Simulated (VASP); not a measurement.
# Sr3Ga (P-6m2) in VASP: notebook

The runs below take Sr3Ga through single point, with PBE.

Program: VASP 6.6.1. These are calculated values, not measurements. Logs are shortened: lines on timing, memory, paths and dates and some standing lists are left out, and cuts for length are marked.

### 1 Starting point

Symmetry: P-6m2, No. 187, hexagonal system. Conventional cell: a = 3.797 Å, b = 3.797 Å, c = 11.705 Å, α = 90.00°, β = 90.00°, γ = 120.00°. Sr (site symmetry -6m2) has 12 Sr at 3.73 to 3.80 Å as nearest neighbours. Sr (site symmetry 3m) has 3 Ga at 3.59 Å and 9 Sr at 3.73 to 3.80 Å as nearest neighbours. Around Ga (site symmetry -6m2) lie 6 Sr at 3.59 Å and 6 Ga at 3.80 Å.

The cell comes from a database or a generator and needn't be the stable form of this composition.

### 2 Single point, PBE (Mg replaced by Sr, lengths x 1.178, strained and moved within the space group)

The input, INCAR:

```
SYSTEM = Sr3Ga
PREC     = Accurate       ! precision mode
ENCUT    = 520            ! plane-wave cutoff, eV
EDIFF    = 1E-7           ! SCF threshold, eV
ISMEAR   = 0              ! smearing method
SIGMA    = 0.1            ! smearing width, eV
LREAL    = .FALSE.        ! projectors in reciprocal space
LASPH    = .TRUE.         ! aspherical terms in the spheres
NELM     = 100            ! most SCF steps
ALGO     = Fast           ! electronic algorithm
ISIF     = 2              ! what is computed and relaxed
LWAVE    = .FALSE.        ! write WAVECAR
LCHARG   = .FALSE.        ! write CHGCAR
GGA      = PE             ! functional
NBANDS   = 30             ! bands
```

The input, KPOINTS:

```
Automatic mesh
0
G
  12 12 4
  0 0 0
```

The input, POSCAR:

```
Sr3Ga
1.0
    3.7974247407      0.0000000000      0.0000000000
   -1.8987123704      3.2886662944      0.0000000000
    0.0000000000      0.0000000000     11.7054973812
Sr Ga
3 1
Direct
    0.6666666700      0.3333333300      0.0000000000
    0.0000000000      0.0000000000      0.7424660000
    0.0000000000      0.0000000000      0.2575340000
    0.6666666700      0.3333333300      0.5000000000
```

Potentials or basis: VASP PAW PBE potentials, release 64 (Sr_sv, Ga_d).

Command:

```
cat potpaw_PBE.64/Sr_sv/POTCAR potpaw_PBE.64/Ga_d/POTCAR > POTCAR
mpirun -np 1 vasp_std > vasp.out
```

OUTCAR:

```text
SYSTEM = Sr3Ga
   PREC = Accurate
   ENCUT = 520
   EDIFF = 1E-7
   ISMEAR = 0
   LREAL = .FALSE.
   LASPH = .TRUE.
   NELM = 100
   ISIF = 2
   GGA = PE

 ion  position               nearest neighbor table
   1  0.667  0.333  0.000-   2 3.73   3 3.73   2 3.73   3 3.73   2 3.73   3 3.73
   2  0.000  0.000  0.742-   4 3.59   4 3.59   4 3.59   1 3.73   1 3.73   1 3.73
   3  0.000  0.000  0.258-   4 3.59   4 3.59   4 3.59   1 3.73   1 3.73   1 3.73
   4  0.667  0.333  0.500-   2 3.59   3 3.59   2 3.59   3 3.59   2 3.59   3 3.59

  LATTYP: Found a hexagonal cell.
 ALAT       =     3.7974247407
 C/A-ratio  =     3.0824830459

  Lattice vectors:

 A1 = (   3.7974247407,   0.0000000000,   0.0000000000)
 A2 = (  -1.8987123704,   3.2886662944,   0.0000000000)
 A3 = (   0.0000000000,   0.0000000000,  11.7054973812)

Analysis of symmetry for initial positions (statically):
=====================================================================
 Subroutine PRICEL returns:
 Original cell was already a primitive cell.

 Routine SETGRP: Setting up the symmetry group for a
 hexagonal supercell.

 Subroutine GETGRP returns: Found 12 space group operations
 (whereof 12 operations were pure point group operations)
 out of a pool of 24 trial point group operations.

The static configuration has the point symmetry D_3h.

Analysis of symmetry for dynamics (positions and initial velocities):
=====================================================================
 Subroutine PRICEL returns:
 Original cell was already a primitive cell.

 Routine SETGRP: Setting up the symmetry group for a
 hexagonal supercell.

 Subroutine GETGRP returns: Found 12 space group operations
 (whereof 12 operations were pure point group operations)
 out of a pool of 24 trial point group operations.

The dynamic configuration has the point symmetry D_3h.

 Subroutine INISYM returns: Found 12 space group operations
 (whereof 12 operations are pure point group operations),
 and found     1 'primitive' translations

----------------------------------------------------------------------------------------

                                     Primitive cell

  volume of cell :     146.1837

  direct lattice vectors                    reciprocal lattice vectors
     3.797424741  0.000000000  0.000000000     0.263336358  0.152037317  0.000000000
    -1.898712370  3.288666294  0.000000000     0.000000000  0.304074634  0.000000000
     0.000000000  0.000000000 11.705497381     0.000000000  0.000000000  0.085429945

  length of vectors
     3.797424741  3.797424741 11.705497381     0.304074634  0.304074634  0.085429945

  position of ions in fractional coordinates (direct lattice)
     0.666666670  0.333333330  0.000000000
     0.000000000  0.000000000  0.742466000
     0.000000000  0.000000000  0.257534000
     0.666666670  0.333333330  0.500000000

  ion indices of the primitive-cell ions
   primitive index   ion index
                 1           1
                 2           2
                 3           3
                 4           4

----------------------------------------------------------------------------------------

 KPOINTS: Automatic mesh

Automatic generation of k-mesh.
 Grid dimensions read from file:
 generate k-points for:   12   12    4

 Generating k-lattice:

  Cartesian coordinates                     Fractional coordinates (reciprocal lattice)
     0.021944696  0.012669776  0.000000000     0.083333333  0.000000000  0.000000000
     0.000000000  0.025339553  0.000000000     0.000000000  0.083333333  0.000000000
     0.000000000  0.000000000  0.021357486     0.000000000  0.000000000  0.250000000

  Length of vectors
     0.025339553  0.025339553  0.021357486

  Shift w.r.t. Gamma in fractional coordinates (k-lattice)
     0.000000000  0.000000000  0.000000000

 Subroutine IBZKPT returns following result:
 ===========================================

 Found     57 irreducible k-points:

 Following reciprocal coordinates:
            Coordinates               Weight
  0.000000  0.000000  0.000000      1.000000
  0.083333  0.000000  0.000000      6.000000
  0.166667  0.000000  0.000000      6.000000
  0.250000  0.000000  0.000000      6.000000
  0.333333  0.000000  0.000000      6.000000
  0.416667 -0.000000  0.000000      6.000000
[... 16 lines left out ...]
  0.250000  0.000000  0.250000     12.000000
  0.333333  0.000000  0.250000     12.000000
 [... further k-points ...]
   k-points           NKPTS =     57   k-points in BZ     NKDIM =     57   number of bands    NBANDS=     30
   number of dos      NEDOS =    301   number of ions     NIONS =      4
   total plane-waves  NPLWV =  70560
   dimension x,y,z NGX =    28 NGY =   28 NGZ =   90
   dimension x,y,z NGXF=    56 NGYF=   56 NGZF=  180
   ions per type =               3   1
   NGX,Y,Z   is equivalent  to a cutoff of  12.26, 12.26, 12.78 a.u.
   NGXF,Y,Z  is equivalent  to a cutoff of  24.52, 24.52, 25.56 a.u.
 SYSTEM =  Sr3Ga
   PREC   = accura    normal or accurate (medium, high low for compatibility)
   ISTART =      0    job   : 0-new  1-cont  2-samecut
   ICHARG =      2    charge: 1-file 2-atom 10-const
   ISPIN  =      1    spin polarized calculation?
   LNONCOLLINEAR =      F non collinear calculations
   LSORBIT =      F    spin-orbit coupling
   LASPH  =      T    aspherical Exc in radial PAW
   ENCUT  =  520.0 eV  38.22 Ry    6.18 a.u.   7.06  7.06 21.76*2*pi/ulx,y,z
   NELM   =    100;   NELMIN=  2; NELMDL= -5     # of ELM steps
   EDIFF  = 0.1E-06   stopping-criterion for ELM
   LREAL  =      F    real-space projection
   EDIFFG = 0.1E-05   stopping-criterion for IOM
   NSW    =      0    number of steps for IOM
   IBRION =     -1    ionic relax: 0-MD 1-quasi-New 2-CG
   NFREE  =      0    steps in history (QN), initial steepest desc. (CG)
   ISIF   =      2    stress and relaxation
   ISYM   =      2    0-nonsym 1-usesym 2-fastsym
   POTIM  = 0.5000    time-step for ionic-motion
   TEBEG  =    0.0;   TEEND  =   0.0 temperature during run
   PSTRESS=    0.0 pullay stress
   NELECT =      43.0000    total number of electrons
   NUPDOWN=      -1.0000    fix difference up-down
   EMIN   =  10.00;   EMAX   =-10.00  energy-range for DOS
   EFERMI =   0.00;   METHOD = LEGACY
   ISMEAR =     0;   SIGMA  =   0.10  broadening in eV -4-tet -1-fermi 0-gaus
   EFERMI_NEDOS =   21; number of points for ismear=-14 and -15
   IALGO  =     68    algorithm
   IMIX   =      4    mixing-type and parameters
     AMIX     =   0.40;   BMIX     =  1.00
     AMIX_MAG =   1.60;   BMIX_MAG =  1.00
  volume/ion in A,a.u.               =      36.55       246.62
  Fermi-wavevector in a.u.,A,eV,Ry     =   1.088758  2.057454 16.128265  1.185394
  Thomas-Fermi vector in A             =   2.224947
   LORBIT       =      0    0 simple, 1 ext, 2 COOP (PROOUT), +10 PAW based schemes
   GGA     = PE    functional components
   LHFCALC =     F    Hartree Fock is set to
   AEXX    =    0.0000 exact exchange contribution
   IVDW    =     0    specifies the selected vdW correction
   LEPSILON=     F    determine dielectric tensor
   LRPA    =     F    only Hartree local field effects (RPA)
 non-spin polarized calculation
 RMM-DIIS sequential band-by-band and
 Gauss-broadening in eV      SIGMA  =   0.10
  energy-cutoff  :      520.00
  volume of cell :      146.18
 maximum number of plane-waves:      3965
   NGX = 15   NGY = 15   NGZ = 43

 number of electron      43.0000000 magnetization

 Free energy of the ion-electron system (eV)
  ---------------------------------------------------
  ext. energy  EPLUGINS =         0.00000000
  ---------------------------------------------------
  free energy    TOTEN  =        -7.03014444 eV

  energy without entropy =       -7.01064916  energy(sigma->0) =       -7.02039680

 E-fermi :   2.6815     XC(G=0):  -8.5596

 val. band max:        2.6806482959   @ k =   0.4167  -0.0000   0.0000
 cond. band min:       2.6849972296   @ k =   0.2500   0.1667   0.5000
 fundamental gap:      0.0043489337
 Fermi energy:         2.6814512968

 k-point     1 :       0.0000    0.0000    0.0000
  band No.  band energies     occupation
      1     -33.2766      2.00000
      2     -33.2676      2.00000
      3     -33.1657      2.00000
      4     -15.5496      2.00000
      5     -15.3230      2.00000
      6     -15.0992      2.00000
[... 22 lines left out ...]
     29       5.7753      0.00000
     30       5.7753      0.00000

 k-point     2 :       0.0833    0.0000    0.0000
  band No.  band energies     occupation
      1     -33.2731      2.00000
      2     -33.2646      2.00000
      3     -33.1631      2.00000
      4     -15.5387      2.00000
      5     -15.3236      2.00000
      6     -15.1318      2.00000
[... 22 lines left out ...]
     29       5.5855      0.00000
     30       5.8851      0.00000

 k-point     3 :       0.1667    0.0000    0.0000
  band No.  band energies     occupation
      1     -33.2635      2.00000
      2     -33.2564      2.00000
      3     -33.1562      2.00000
      4     -15.5101      2.00000
      5     -15.3342      2.00000
      6     -15.2190      2.00000
[... 22 lines left out ...]
     29       5.8188      0.00000
     30       6.1663      0.00000

 k-point     4 :       0.2500    0.0000    0.0000
  band No.  band energies     occupation
      1     -33.2503      2.00000
      2     -33.2452      2.00000
      3     -33.1468      2.00000
      4     -15.4844      2.00000
      5     -15.3889      2.00000
      6     -15.3263      2.00000
[... 616 lines left out ...]
     29       5.8181      0.00000
     30       6.0765      0.00000

 k-point    23 :       0.2500    0.0000    0.2500
  band No.  band energies     occupation
      1     -33.2503      2.00000
      2     -33.2452      2.00000
      3     -33.1467      2.00000
      4     -15.4848      2.00000
      5     -15.3877      2.00000
      6     -15.3261      2.00000
[... 22 lines left out ...]
     29       5.9599      0.00000
     30       6.0096      0.00000

 k-point    24 :       0.3333    0.0000    0.2500
  band No.  band energies     occupation
      1     -33.2370      2.00000
      2     -33.2339      2.00000
      3     -33.1373      2.00000
      4     -15.5227      2.00000
      5     -15.4898      2.00000
      6     -15.4226      2.00000
[... 22 lines left out ...]
     29       5.9154      0.00000
     30       5.9944      0.00000

 [... further k-points ...]

------------------------ aborting loop because EDIFF is reached ----------------------------------------

  FORCE on cell =-STRESS in cart. coord.  units (eV):
  Direction    XX          YY          ZZ          XY          YZ          ZX
  --------------------------------------------------------------------------------------
  -------------------------------------------------------------------------------------
  Total        3.8901305      3.8901305      2.0641961     -0.0000000      0.0000000      0.0000000
  in kB       42.6359451     42.6359451     22.6236501     -0.0000000      0.0000000      0.0000000
  external PRESSURE =      35.9651801 kB  Pullay stress =       0.0000000 kB

 VOLUME and BASIS-vectors are now :
 -----------------------------------------------------------------------------
  energy-cutoff  :      520.00
  volume of cell :      146.18
      direct lattice vectors                 reciprocal lattice vectors
     3.797424741  0.000000000  0.000000000     0.263336358  0.152037317  0.000000000
    -1.898712370  3.288666294  0.000000000     0.000000000  0.304074634  0.000000000
     0.000000000  0.000000000 11.705497381     0.000000000  0.000000000  0.085429945

 POSITION                                       TOTAL-FORCE (eV/Angst)
 -----------------------------------------------------------------------------------
      1.89871      1.09622      0.00000        -0.000000      0.000000      0.000000
      0.00000      0.00000      8.69093        -0.000000      0.000000     -1.313751
      0.00000      0.00000      3.01456        -0.000000      0.000000      1.313751
      1.89871      1.09622      5.85275         0.000000     -0.000000      0.000000
 -----------------------------------------------------------------------------------
    total drift:                               -0.000025      0.000015      0.000000

  FREE ENERGIE OF THE ION-ELECTRON SYSTEM (eV)
  ---------------------------------------------------
  free  energy   TOTEN  =        -7.0301444429 eV

  energy  without entropy=       -7.0106491642  energy(sigma->0) =       -7.02039680
```

It took 7.1 min on 1 thread of Intel Xeon 6975P-C (Granite Rapids), shared host; peak memory 0.4 GiB.

What came out:

| Item | Value |
| --- | --- |
| Free energy | -7.0301 eV |
| Pressure | 3.6 GPa |
| Largest force | 1.314 eV/Å |
| Band gap on the k mesh | none (metal or under the smearing width) |

Forces on the atoms (eV/Å):
```
Sr   0.000  0.000  0.000
Sr   0.000  0.000 -1.314
Sr   0.000  0.000  1.314
Ga   0.000  0.000  0.000
```

Caveat: forces of over 1 eV/Å show positions far from the minimum, so gaps and moduli don't describe the material at rest.

### 3 Single point, PBE (Mg replaced by Sr, lengths x 1.178, strained and moved within the space group)

The input, INCAR:

```
PREC = Accurate
ENCUT = 520
EDIFF = 1E-6
ISMEAR = 0
SIGMA = 0.1
LREAL = F
LASPH = T
NELM = 100
ALGO = Normal
ISIF = 2
LWAVE = F
LCHARG = T
GGA = PE
LELF = T
LVHAR = T
NBANDS = 30
```

The input, KPOINTS:

```
Automatic mesh
0
Gamma
  6 6 2
```

POSCAR is that of step 2.

Potentials or basis: VASP PAW PBE potentials, release 64 (Sr_sv, Ga_d).

Command:

```
cat potpaw_PBE.64/Sr_sv/POTCAR potpaw_PBE.64/Ga_d/POTCAR > POTCAR
mpirun -np 1 vasp_std > vasp.out
```

Wall time 39 s (1 thread of Intel Xeon 6975P-C (Granite Rapids), shared host); peak memory 0.26 GiB.

The run converged. Its results:

```
Free energy            : -7.0238 eV
Pressure               : 3.5 GPa
Largest force          : 1.352 eV/Å
Band gap on the k mesh : none (metal or under the smearing width)
```

Forces in eV/Å, atoms in the order of the input:
```
Sr   0.000  0.000  0.000
Sr   0.000  0.000 -1.352
Sr   0.000  0.000  1.352
Ga   0.000  0.000  0.000
```

Stress tensor (GPa, compression positive):
```
4.08 0.00 0.00
0.00 4.08 0.00
0.00 0.00 2.30
```

Levels at points of the mesh, in eV from the Fermi level:
```
           k point  band 19  band 20  band 21  band 22  band 23  band 24
(0.00, 0.00, 0.00)    -3.45    -2.99    -1.22     0.18     1.65     2.35
(0.50, 0.00, 0.00)    -1.72    -1.02    -0.87    -0.07     0.24     0.35
(0.00, 0.00, 0.50)    -3.80    -2.02    -1.97     0.30     1.46     2.57
(0.50, 0.00, 0.50)    -1.67    -1.03    -0.81    -0.45     0.24     0.54
```

Caveat: forces of over 1 eV/Å show positions far from the minimum, so gaps and moduli don't describe the material at rest.

### 4 Single point, PBE

The input, INCAR:

```
SYSTEM = Sr3Ga
ALGO = Fast
EDIFF = 1E-7
ENCUT = 520
GGA = PE
ISIF = 2
ISMEAR = 0
LASPH = .TRUE.
LCHARG = .FALSE.
LREAL = .FALSE.
LWAVE = .FALSE.
NBANDS = 30
NELM = 100
PREC = Accurate
SIGMA = 0.1
```

The input, KPOINTS:

```
k-points
0
G
  12 12 4
  0 0 0
```

POSCAR is that of step 3.

Command:

```
cat potpaw_PBE.64/Sr_sv/POTCAR potpaw_PBE.64/Ga_d/POTCAR > POTCAR
mpirun -np 1 vasp_std > vasp.out
```

Run time: 7.2 min. Hardware: 1 thread of Intel Xeon 6975P-C (Granite Rapids), shared host; peak memory 0.4 GiB.

It converged, with:

```yaml
Free_energy: -7.0301 eV
Pressure: 3.6 GPa
Largest_force: 1.314 eV/Å
Band_gap_on_the_k_mesh: none (metal or under the smearing width)
```

Forces in eV/Å, atoms in the order of the input:
```
Sr   0.000  0.000  0.000
Sr   0.000  0.000 -1.314
Sr   0.000  0.000  1.314
Ga   0.000  0.000  0.000
```

Stress tensor (GPa, compression positive):
```
4.26 0.00 0.00
0.00 4.26 0.00
0.00 0.00 2.26
```

Levels at points of the mesh, in eV from the Fermi level:
```csv
k point,band 17,band 18,band 19,band 20,band 21,band 22,band 23,band 24,band 25,band 26
"(0.00, 0.00, 0.00)",-14.62,-6.63,-3.41,-2.97,-1.18,0.20,1.69,2.40,2.61,2.61
"(0.50, 0.00, 0.00)",-14.60,-4.66,-1.72,-0.99,-0.82,-0.05,0.25,0.39,0.49,1.91
"(0.00, 0.00, 0.50)",-14.62,-6.62,-3.76,-1.98,-1.94,0.32,1.50,2.61,2.66,2.66
"(0.50, 0.00, 0.50)",-14.60,-4.66,-1.68,-0.98,-0.78,-0.41,0.27,0.58,0.59,1.87
```

Caveat: forces of over 1 eV/Å show positions far from the minimum, so gaps and moduli don't describe the material at rest.

### 5 Summary

```tsv
cell	k mesh	gap on the mesh (eV)	pressure (GPa)	largest force (eV/Å)
Mg replaced by Sr, lengths x 1.178, strained and moved within the space group	12 × 12 × 4	none	3.6	1.31
Mg replaced by Sr, lengths x 1.178, strained and moved within the space group	6 × 6 × 2	none	3.5	1.35
as given	12 × 12 × 4	none	3.6	1.31
```

Alike in all rows: task single point; level PBE; potentials or basis VASP PAW PBE potentials, release 64 (Sr_sv, Ga_d); no spin polarisation; cutoff (eV) 520; smearing gaussian 0.1 eV.

Caveats: forces of over 1 eV/Å show positions far from the minimum, so gaps and moduli don't describe the material at rest.

Total energies depend on the potentials used, so only differences within one code and one set of settings carry meaning.
